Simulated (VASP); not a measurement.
# GaP: X-ray absorption with a core hole, part 2 of 2

Wanted: the near-edge structure of GaP. The cell is of the wurtzite type, one of the forms listed for this formula, which need not be the common one. The start is a computed cell from the Materials Project.

VASP 6.6.1, plane waves and PAW; the level of theory is named at each step.

So far. Step 2 (Relaxation): At LDA, with these data sets, the largest force is down to 0.0065 eV/Å.

## Step 4: L2,3 edge, Wyckoff site Ga b, full hole

This step: supercell core-hole method, LDA, full hole; plane waves and PAW (Ga_d, Ga_d, P) (VASP 6.6.1).

One core electron is taken from the first atom, which POSCAR lists as a species of its own, and NELECT stays that of the neutral valence shell, so the cell is charged against a background. NBANDS covers the range above the edge. The first density still holds the charge taken from the core, which is what the BRMIX lines of the log report.

File INCAR:

```
SYSTEM = GaP
PREC = Accurate
ENCUT = 400
EDIFF = 1E-06
NELM = 100
ISMEAR = 0
SIGMA = 0.05
LREAL = .FALSE.
ALGO = Normal
GGA = CA
NBANDS = 264
LWAVE = .FALSE.
LCHARG = .FALSE.
ICORELEVEL = 2
CLNT = 1
CLN = 2
CLL = 1
CLZ = 1
CH_LSPEC = .TRUE.
CH_NEDOS = 1500
CH_SIGMA = 0.5
NELECT = 144
```

File POSCAR:

```
GaP
1.0
    7.6834377600      0.0000000000      0.0000000000
   -3.8417188800      6.6540523000      0.0000000000
    0.0000000000      0.0000000000      6.3329327300
Ga Ga P
1 7 8
Direct
    0.1666666650      0.3333333350      0.0000544900
    0.1666666650      0.8333333350      0.0000544900
    0.6666666650      0.3333333350      0.0000544900
    0.6666666650      0.8333333350      0.0000544900
    0.3333333350      0.1666666650      0.5000544900
    0.3333333350      0.6666666650      0.5000544900
    0.8333333350      0.1666666650      0.5000544900
    0.8333333350      0.6666666650      0.5000544900
    0.1666666650      0.3333333350      0.3739455100
    0.1666666650      0.8333333350      0.3739455100
    0.6666666650      0.3333333350      0.3739455100
    0.6666666650      0.8333333350      0.3739455100
    0.3333333350      0.1666666650      0.8739455100
    0.3333333350      0.6666666650      0.8739455100
    0.8333333350      0.1666666650      0.8739455100
    0.8333333350      0.6666666650      0.8739455100
```

File KPOINTS:

```
Automatic mesh
0
Gamma
2 2 2
0 0 0
```

The projector-augmented-wave data sets are Ga_d, Ga_d and P (PBE family, release 64).

Launch:

```bash
mpirun -np 8 vasp_std
```

Output:

```text
[banner, memory and clock lines left out]
running    8 mpi-ranks, on    1 nodes
 distrk:  each k-point on    8 cores,    1 groups
 distr:  one band on    1 cores,    8 groups

 POSCAR found type information on POSCAR GaGaP
 POSCAR found :  3 types and      16 ions
 [... a notice as in an earlier step ...]

 [... a notice as in an earlier step ...]

 LDA part: xc-table for (Slater(with rela. corr.)+CA(PZ))
 , standard interpolation
 POSCAR, INCAR and KPOINTS ok, starting setup
 FFT: planning ... GRIDC
 FFT: planning ... GRID_SOFT
 FFT: planning ... GRID
 WAVECAR not read
 entering main loop
       N       E                     dE             d eps       ncg     rms          rms(c)
DAV:   1     0.670112814026E+03    0.67011E+03   -0.28011E+04  2432   0.720E+02
DAV:   2    -0.267641991133E+03   -0.93775E+03   -0.79233E+03  2112   0.207E+02
DAV:   3    -0.457836163196E+03   -0.19019E+03   -0.18177E+03  2872   0.738E+01
DAV:   4    -0.467052777553E+03   -0.92166E+01   -0.91345E+01  2400   0.157E+01
DAV:   5    -0.467312864165E+03   -0.26009E+00   -0.25994E+00  3256   0.262E+00BRMIX: very serious problems
 the old and the new charge density differ
 old charge density:   145.00000 new  143.99999
    0.101E+01
DAV:   6    -0.465181902162E+03    0.21310E+01   -0.32909E-01  3360   0.556E+00    0.602E+00
DAV:   7    -0.464752444348E+03    0.42946E+00   -0.30562E-01  2432   0.124E+00    0.227E+00
DAV:   8    -0.464715104619E+03    0.37340E-01   -0.10591E-01  2824   0.911E-01    0.512E-01
DAV:   9    -0.464715048990E+03    0.55629E-04   -0.17113E-02  2408   0.466E-01    0.161E-01
DAV:  10    -0.464715263403E+03   -0.21441E-03   -0.39597E-03  2888   0.182E-01    0.952E-02
DAV:  11    -0.464715340911E+03   -0.77508E-04   -0.46857E-04  2464   0.104E-01    0.196E-02
DAV:  12    -0.464715349751E+03   -0.88393E-05   -0.15330E-04  2680   0.433E-02    0.166E-02
DAV:  13    -0.464715356712E+03   -0.69615E-05   -0.71257E-05  2720   0.150E-02    0.937E-03
DAV:  14    -0.464715357039E+03   -0.32661E-06   -0.40632E-06  2184   0.875E-03
   1 F= -.46471536E+03 E0= -.46471536E+03  d E =-.557880E-11
 Starting Core_Hole_Spec
 Ending Core_Hole_Spec
```

The job ended after 61 s (8 MPI ranks of AMD EPYC 7R43, shared host; peak memory 0.96 GiB).

OUTCAR, selected parts (step 4):

```text
NELECT = 144

 ion  position               nearest neighbor table
   1  0.167  0.333  0.000-  15 2.36  14 2.36  13 2.36   9 2.37
   2  0.167  0.833  0.000-  16 2.36  13 2.36  14 2.36  10 2.37
   3  0.667  0.333  0.000-  13 2.36  16 2.36  15 2.36  11 2.37
   4  0.667  0.833  0.000-  14 2.36  15 2.36  16 2.36  12 2.37
   5  0.333  0.167  0.500-  11 2.36  10 2.36   9 2.36  13 2.37
   6  0.333  0.667  0.500-  12 2.36   9 2.36  10 2.36  14 2.37
   7  0.833  0.167  0.500-   9 2.36  12 2.36  11 2.36  15 2.37
   8  0.833  0.667  0.500-  10 2.36  11 2.36  12 2.36  16 2.37
   9  0.167  0.333  0.374-   7 2.36   6 2.36   5 2.36   1 2.37
  10  0.167  0.833  0.374-   8 2.36   5 2.36   6 2.36   2 2.37
  11  0.667  0.333  0.374-   5 2.36   8 2.36   7 2.36   3 2.37
  12  0.667  0.833  0.374-   6 2.36   7 2.36   8 2.36   4 2.37
  13  0.333  0.167  0.874-   3 2.36   2 2.36   1 2.36   5 2.37
  14  0.333  0.667  0.874-   4 2.36   1 2.36   2 2.36   6 2.37
  15  0.833  0.167  0.874-   1 2.36   4 2.36   3 2.36   7 2.37
  16  0.833  0.667  0.874-   2 2.36   3 2.36   4 2.36   8 2.37

 Found      4 irreducible k-points:

   k-points           NKPTS =      4   k-points in BZ     NKDIM =      4   number of bands    NBANDS=    264

 the core state eigenenergies are
   1-  1s -10353.7824  2s  -1329.5983  2p  -1175.3640  3s   -159.2705  3p   -109.6392

   2-  1s -10219.7010  2s  -1253.0955  2p  -1089.5628  3s   -138.8502  3p    -89.5716

   3-  1s -10219.7010  2s  -1253.0955  2p  -1089.5628  3s   -138.8502  3p    -89.5716

   4-  1s -10219.7010  2s  -1253.0955  2p  -1089.5628  3s   -138.8502  3p    -89.5716

   5-  1s -10219.6423  2s  -1253.0374  2p  -1089.5046  3s   -138.7921  3p    -89.5136

   6-  1s -10219.6423  2s  -1253.0374  2p  -1089.5046  3s   -138.7921  3p    -89.5136

   7-  1s -10219.6423  2s  -1253.0374  2p  -1089.5046  3s   -138.7921  3p    -89.5136

   8-  1s -10219.4260  2s  -1252.8209  2p  -1089.2881  3s   -138.5763  3p    -89.2978

   9-  1s  -2073.0814  2s   -163.3448  2p   -113.8080
  10-  1s  -2072.5975  2s   -162.8776  2p   -113.3392
  11-  1s  -2072.5975  2s   -162.8776  2p   -113.3392
  12-  1s  -2072.5975  2s   -162.8776  2p   -113.3392
  13-  1s  -2073.2170  2s   -163.4733  2p   -113.9372
  14-  1s  -2073.2170  2s   -163.4733  2p   -113.9372
  15-  1s  -2073.2170  2s   -163.4733  2p   -113.9372
  16-  1s  -2072.6314  2s   -162.9098  2p   -113.3716

 E-fermi :   4.8189

 k-point     1 :       0.0000    0.0000    0.0000
  band No.  band energies     occupation
    ...
     68       3.3660      2.00000
     69       3.3959      2.00000
     70       4.3080      2.00000
     71       4.5642      2.00000
     72       4.5642      2.00000
     73       5.0440      0.00000
     74       5.8669      0.00000
     75       5.8669      0.00000
     76       6.0040      0.00000
     77       6.1146      0.00000
    ...

 k-point     2 :       0.5000    0.0000    0.0000
  band No.  band energies     occupation
    ...
     68       2.5259      2.00000
     69       3.3100      2.00000
     70       3.5660      2.00000
     71       3.6844      2.00000
     72       4.0175      2.00000
     73       5.9297      0.00000
     74       6.5013      0.00000
     75       7.0192      0.00000
     76       7.0923      0.00000
     77       7.1042      0.00000
    ...

  Total      -14.4124617    -14.4124617    -16.8351269      0.0000000      0.0000000      0.0000000
  in kB      -71.3184810    -71.3184812    -83.3067734      0.0000000      0.0000000      0.0000000
  external PRESSURE =     -75.3145785 kB  Pullay stress =       0.0000000 kB

 POSITION                                       TOTAL-FORCE (eV/Angst)
 -----------------------------------------------------------------------------------
     -0.00000      2.21802      0.00035        -0.000000      0.000000      0.201852
     -1.92086      5.54504      0.00035        -0.377427     -0.217908      0.289334
      3.84172      2.21802      0.00035        -0.000000      0.435815      0.289334
      1.92086      5.54504      0.00035         0.377427     -0.217908      0.289334
      1.92086      1.10901      3.16681         0.190635     -0.110063     -0.319834
      0.00000      4.43603      3.16681         0.000000      0.220126     -0.319834
      5.76258      1.10901      3.16681        -0.190635     -0.110063     -0.319834
      3.84172      4.43603      3.16681        -0.000000      0.000000     -0.081684
     -0.00000      2.21802      2.36817        -0.000000      0.000000     -0.156796
     -1.92086      5.54504      2.36817         0.016477      0.009513      0.117038
      3.84172      2.21802      2.36817        -0.000000     -0.019026      0.117038
      1.92086      5.54504      2.36817        -0.016477      0.009513      0.117038
      1.92086      1.10901      5.53464        -0.173986      0.100451     -0.065586
      0.00000      4.43603      5.53464        -0.000000     -0.200902     -0.065586
      5.76258      1.10901      5.53464         0.173986      0.100451     -0.065586
      3.84172      4.43603      5.53464        -0.000000      0.000000     -0.026227
 -----------------------------------------------------------------------------------
    total drift:                               -0.000007      0.000006     -0.001579

  FREE ENERGIE OF THE ION-ELECTRON SYSTEM (eV)
  ---------------------------------------------------
  free  energy   TOTEN  =      -464.7153570387 eV

  energy  without entropy=     -464.7153570387  energy(sigma->0) =     -464.71535704

[... 7 parts as in an earlier step ...]

[... 2 further parts left out ...]
```

This step gave:

| Property | Result |
| --- | --- |
| free energy (TOTEN) | -464.7154 eV |
| Fermi energy | 4.819 eV |

The imaginary dielectric function times 10^5 has structure finer than the step of the table below, so its rows give means over 1 eV, whole bins alone (the curve runs from 1099 to 1144 eV). Peaks (eV: height): xx 1109.5: 1.47, 1115.5: 2.05, 1119.2: 1.67, 1122.5: 2.43, 1125.1: 2.28, 1129.5: 2.42, 1133.7: 1.82; zz 1112.3: 1.40, 1115.5: 2.05, 1119.4: 1.63, 1125.0: 2.62, 1130.5: 2.14, 1134.0: 2.13, 1137.2: 1.53.

Smoothed further by a Gaussian, to a width of roughly 1 to 1.2 eV in all; heights scale with one over the cell volume; the energy axis is the program's own, and the fall at its high end is where NBANDS ends. The imaginary dielectric function times 10^5 by photon energy; means over each step:

| photon energy (eV) | xx | zz |
| --- | --- | --- |
| 1101 | 1.4e-4 | 1.3e-4 |
| 1102 | 0.0121 | 0.0145 |
| 1103 | 0.143 | 0.235 |
| 1104 | 0.706 | 0.798 |
| 1105 | 1.28 | 1.04 |
| 1106 | 0.988 | 0.912 |
| 1107 | 0.924 | 1.23 |
| 1108 | 1.08 | 1.06 |
| 1109 | 1.29 | 1.23 |
| 1110 | 1.28 | 1.01 |
| 1111 | 0.882 | 0.955 |
| 1112 | 0.941 | 1.27 |
| 1113 | 1.20 | 1.06 |
| 1114 | 0.795 | 0.813 |
| 1115 | 1.59 | 1.69 |
| 1116 | 1.87 | 1.73 |
| 1117 | 1.61 | 1.47 |
| 1118 | 1.05 | 1.07 |
| 1119 | 1.54 | 1.44 |
| 1120 | 1.12 | 1.40 |
| 1121 | 1.10 | 1.35 |
| 1122 | 2.05 | 1.68 |
| 1123 | 2.15 | 1.78 |
| 1124 | 1.82 | 1.95 |
| 1125 | 2.22 | 2.54 |
| 1126 | 1.92 | 2.11 |
| 1127 | 1.38 | 1.51 |
| 1128 | 1.36 | 1.60 |
| 1129 | 2.18 | 1.85 |
| 1130 | 2.24 | 2.01 |
| 1131 | 1.85 | 1.81 |
| 1132 | 1.51 | 1.14 |
| 1133 | 1.69 | 1.67 |
| 1134 | 1.73 | 2.05 |
| 1135 | 1.40 | 1.48 |
| 1136 | 1.17 | 0.982 |
| 1137 | 0.887 | 1.37 |
| 1138 | 0.725 | 0.808 |
| 1139 | 0.195 | 0.119 |
| 1140 | 0.00443 | 0.00189 |
| 1141 | 3.8e-6 | 0 |

The smoothed xx curve reaches a tenth of its top at about 1103 eV.

## Step 5: L2,3 edge, Wyckoff site Ga b, no hole

This step: supercell core-hole method, LDA, no hole; plane waves and PAW (Ga_d, Ga_d, P) (VASP 6.6.1).

With CLZ = 0 the final states feel no hole, which shows what the hole does. NBANDS covers the range above the edge.

INCAR: that of step 4 with these lines changed.

```diff
@@ -17,3 +17,3 @@
 CLL = 1
-CLZ = 1
+CLZ = 0
 CH_LSPEC = .TRUE.
@@ -21,2 +21 @@
 CH_SIGMA = 0.5
-NELECT = 144
```

POSCAR is that of step 4.

KPOINTS is that of step 4.

Launch:

```bash
mpirun -np 8 vasp_std
```

Output:

```text
[... set-up lines as in an earlier step ...]
 entering main loop
       N       E                     dE             d eps       ncg     rms          rms(c)
DAV:   1     0.104030241935E+04    0.10403E+04   -0.27707E+04  2432   0.696E+02
DAV:   2     0.111600689788E+03   -0.92870E+03   -0.78053E+03  2112   0.197E+02
DAV:   3    -0.761086233873E+02   -0.18771E+03   -0.17918E+03  2856   0.725E+01
DAV:   4    -0.856912972212E+02   -0.95827E+01   -0.94899E+01  2392   0.156E+01
DAV:   5    -0.859527480207E+02   -0.26145E+00   -0.26129E+00  3288   0.263E+00    0.998E+00
DAV:   6    -0.836216915950E+02    0.23311E+01   -0.35828E-01  3368   0.591E+00    0.596E+00
DAV:   7    -0.832417670248E+02    0.37992E+00   -0.34312E-01  2440   0.111E+00    0.234E+00
DAV:   8    -0.832082138670E+02    0.33553E-01   -0.10540E-01  2640   0.890E-01    0.482E-01
DAV:   9    -0.832079667906E+02    0.24708E-03   -0.15353E-02  2480   0.466E-01    0.166E-01
DAV:  10    -0.832078830835E+02    0.83707E-04   -0.30812E-03  2712   0.138E-01    0.832E-02
DAV:  11    -0.832079768905E+02   -0.93807E-04   -0.47319E-04  2568   0.633E-02    0.518E-02
DAV:  12    -0.832079671106E+02    0.97799E-05   -0.50019E-05  2616   0.412E-02    0.258E-02
DAV:  13    -0.832079683491E+02   -0.12385E-05   -0.28590E-05  3760   0.122E-02    0.596E-03
DAV:  14    -0.832079682612E+02    0.87832E-07   -0.13576E-06  2360   0.478E-03
   1 F= -.83207968E+02 E0= -.83207968E+02  d E =-.262917E-16
 Starting Core_Hole_Spec
 Ending Core_Hole_Spec
```

It took 67 s on 8 MPI ranks; peak memory 1 GiB.

Parts of OUTCAR (step 5):

```text
   NELECT =     144.0000    total number of electrons

 the core state eigenenergies are
   1-  1s -10219.7174  2s  -1253.1278  2p  -1089.5929  3s   -138.9085  3p    -89.6314

   2-  1s -10219.7175  2s  -1253.1280  2p  -1089.5931  3s   -138.9085  3p    -89.6315

   3-  1s -10219.7175  2s  -1253.1280  2p  -1089.5931  3s   -138.9085  3p    -89.6315

   4-  1s -10219.7175  2s  -1253.1280  2p  -1089.5931  3s   -138.9085  3p    -89.6315

   5-  1s -10219.7175  2s  -1253.1279  2p  -1089.5930  3s   -138.9085  3p    -89.6315

   6-  1s -10219.7175  2s  -1253.1279  2p  -1089.5930  3s   -138.9085  3p    -89.6315

   7-  1s -10219.7175  2s  -1253.1279  2p  -1089.5930  3s   -138.9085  3p    -89.6315

   8-  1s -10219.7175  2s  -1253.1280  2p  -1089.5931  3s   -138.9086  3p    -89.6315

   9-  1s  -2072.7180  2s   -163.0545  2p   -113.5115
  10-  1s  -2072.7180  2s   -163.0545  2p   -113.5115
  11-  1s  -2072.7180  2s   -163.0545  2p   -113.5115
  12-  1s  -2072.7180  2s   -163.0545  2p   -113.5115
  13-  1s  -2072.7180  2s   -163.0545  2p   -113.5115
  14-  1s  -2072.7180  2s   -163.0545  2p   -113.5115
  15-  1s  -2072.7180  2s   -163.0545  2p   -113.5115
  16-  1s  -2072.7180  2s   -163.0545  2p   -113.5115

 E-fermi :   4.8445

 k-point     1 :       0.0000    0.0000    0.0000
  band No.  band energies     occupation
    ...
     68       3.3253      2.00000
     69       3.3253      2.00000
     70       4.3641      2.00000
     71       4.5563      2.00000
     72       4.5563      2.00000
     73       5.7479      0.00000
     74       5.9136      0.00000
     75       5.9136      0.00000
     76       5.9136      0.00000
     77       6.2021      0.00000
    ...

  Total       -4.4081391     -4.4081391     -6.6657580      0.0000000     -0.0000000     -0.0000000
  in kB      -21.8131913    -21.8131914    -32.9847703      0.0000000     -0.0000000     -0.0000000
  external PRESSURE =     -25.5370510 kB  Pullay stress =       0.0000000 kB

 POSITION                                       TOTAL-FORCE (eV/Angst)
 -----------------------------------------------------------------------------------
     -0.00000      2.21802      0.00035        -0.000000      0.000000     -0.000544
     -1.92086      5.54504      0.00035         0.000010      0.000006     -0.000542
      3.84172      2.21802      0.00035         0.000000     -0.000012     -0.000542
      1.92086      5.54504      0.00035        -0.000010      0.000006     -0.000542
      1.92086      1.10901      3.16681        -0.000008      0.000005     -0.000534
      0.00000      4.43603      3.16681         0.000000     -0.000009     -0.000534
      5.76258      1.10901      3.16681         0.000008      0.000005     -0.000534
      3.84172      4.43603      3.16681         0.000000     -0.000000     -0.000527
     -0.00000      2.21802      2.36817        -0.000000      0.000000      0.000536
     -1.92086      5.54504      2.36817         0.000002      0.000001      0.000541
      3.84172      2.21802      2.36817        -0.000000     -0.000003      0.000541
      1.92086      5.54504      2.36817        -0.000002      0.000001      0.000541
      1.92086      1.10901      5.53464        -0.000004      0.000002      0.000535
      0.00000      4.43603      5.53464        -0.000000     -0.000004      0.000535
      5.76258      1.10901      5.53464         0.000004      0.000002      0.000535
      3.84172      4.43603      5.53464         0.000000     -0.000000      0.000532
 -----------------------------------------------------------------------------------
    total drift:                               -0.000010      0.000008     -0.000996

  FREE ENERGIE OF THE ION-ELECTRON SYSTEM (eV)
  ---------------------------------------------------
  free  energy   TOTEN  =       -83.2079682612 eV

  energy  without entropy=      -83.2079682612  energy(sigma->0) =      -83.20796826

[... 9 parts as in an earlier step ...]

[... 4 further parts left out ...]
```

Numbers from this step:

```
free energy (TOTEN) : -83.2080 eV
Fermi energy        : 4.845 eV
pressure            : -2.554 GPa
```

The imaginary dielectric function times 10^5 has structure finer than the step of the table below, so its rows give means over 1 eV, whole bins alone (the curve runs from 1101 to 1145 eV). Peaks (eV: height): xx 1109.7: 3.26, 1117.1: 3.52, 1119.4: 2.59, 1122.8: 3.69, 1126.1: 3.90, 1130.2: 3.75, 1133.8: 3.23; zz 1109.4: 2.99, 1112.7: 2.71, 1116.0: 3.54, 1119.5: 2.86, 1126.2: 4.06, 1129.5: 3.51, 1134.2: 3.37.

Smoothed further by a Gaussian, to a width of roughly 1 to 1.2 eV in all; heights scale with one over the cell volume; the energy axis is the program's own, and the fall at its high end is where NBANDS ends. The imaginary dielectric function times 10^5 by photon energy; means over each step:

| photon energy (eV) | xx | zz |
| --- | --- | --- |
| 1102 | 1.3e-5 | 2.9e-5 |
| 1103 | 0.0105 | 0.0138 |
| 1104 | 0.389 | 0.373 |
| 1105 | 1.64 | 1.64 |
| 1106 | 2.05 | 2.01 |
| 1107 | 1.73 | 1.68 |
| 1108 | 2.19 | 2.45 |
| 1109 | 2.52 | 2.65 |
| 1110 | 3.06 | 2.63 |
| 1111 | 2.26 | 2.14 |
| 1112 | 1.68 | 2.20 |
| 1113 | 2.36 | 2.35 |
| 1114 | 1.34 | 1.30 |
| 1115 | 2.13 | 2.06 |
| 1116 | 3.20 | 3.33 |
| 1117 | 3.32 | 2.72 |
| 1118 | 2.07 | 1.97 |
| 1119 | 2.23 | 2.34 |
| 1120 | 2.03 | 2.50 |
| 1121 | 1.68 | 2.21 |
| 1122 | 2.69 | 2.59 |
| 1123 | 3.54 | 2.72 |
| 1124 | 3.17 | 2.65 |
| 1125 | 3.25 | 3.66 |
| 1126 | 3.72 | 3.91 |
| 1127 | 2.50 | 2.89 |
| 1128 | 1.93 | 2.36 |
| 1129 | 2.78 | 3.01 |
| 1130 | 3.67 | 3.37 |
| 1131 | 3.33 | 3.10 |
| 1132 | 2.61 | 2.19 |
| 1133 | 2.91 | 2.46 |
| 1134 | 3.10 | 3.23 |
| 1135 | 2.42 | 2.94 |
| 1136 | 2.01 | 1.71 |
| 1137 | 1.20 | 1.66 |
| 1138 | 0.771 | 1.15 |
| 1139 | 0.178 | 0.219 |
| 1140 | 0.00438 | 0.00605 |
| 1141 | 4.6e-6 | 7.2e-6 |

The smoothed xx curve reaches a tenth of its top at about 1104 eV.

## Step 6: Summary

This step: supercell core-hole method, LDA; plane waves and PAW (VASP 6.6.1).

No new run; the numbers come from the runs before.

Core-hole runs:

| site | hole | cost (core minutes) |
| --- | --- | --- |
| Ga b | full hole | 8.13 |
| Ga b | no hole | 8.93 |

## Step 7: Outcome

| Property | Result |
| --- | --- |
| L2,3 edge of Ga b, full hole | xx reaches a tenth of its top at 1103.4 eV on the program's axis; share within the next 5 eV of the next 20 eV: 19 % |
| L2,3 edge of Ga b, no hole | xx reaches a tenth of its top at 1104.1 eV on the program's axis; share within the next 5 eV of the next 20 eV: 20 % |

The Ga L2,3 edge, for light polarised along x, reaches a tenth of its top at 1103.4 eV on the program's axis. That mark passes over any weaker pre-edge, and only dipole transitions enter. In the charged run (full hole) weight just under or at the onset may be a state bound to the hole or the highest filled band counted as a final state; this wasn't checked, so onset and share of that run are in doubt. Share of the first 20 eV of absorption, for light polarised along x, that lies within 5 eV of each run's own onset: 20 % with no hole and 19 % with full hole. One site of the element was run (Wyckoff letter b). With 16 atoms and a 2×2×2 mesh the peak shapes still carry the imprint of the mesh, and the holes are close enough to feel one another. The fall at the high end is where NBANDS ends. The method knows neither the spin-orbit splitting of the core shell nor multiplets, so the measured edge has more structure; for so heavy an atom the two spin-orbit partners are separate edges, far apart. The other core electrons stay frozen, so neither the program's energy axis nor the change of TOTEN is an excitation energy; spectra are aligned at the onset when set beside measurement. Not tabulated here, as repeats of values shown or as unfit to read for their mesh, reference level or band range: gaps (L2,3 edge, relaxation, supercell without a hole); pressures of a box with vacuum or a charge (L2,3 edge); core levels (L2,3 edge).

[Lines on the potential files, build, host, timing and source positions are cut from VASP's logs without a mark.]

[Logs are printed without paths, hosts, clocks, repeated set-up lines and the standing remarks that a program may print on its own settings, such as how far it seeks lower states.]

[Hosts, paths, dates, database ids (printed as entryN), source tags and the programs' standing remarks are cut or masked in the printed files.]
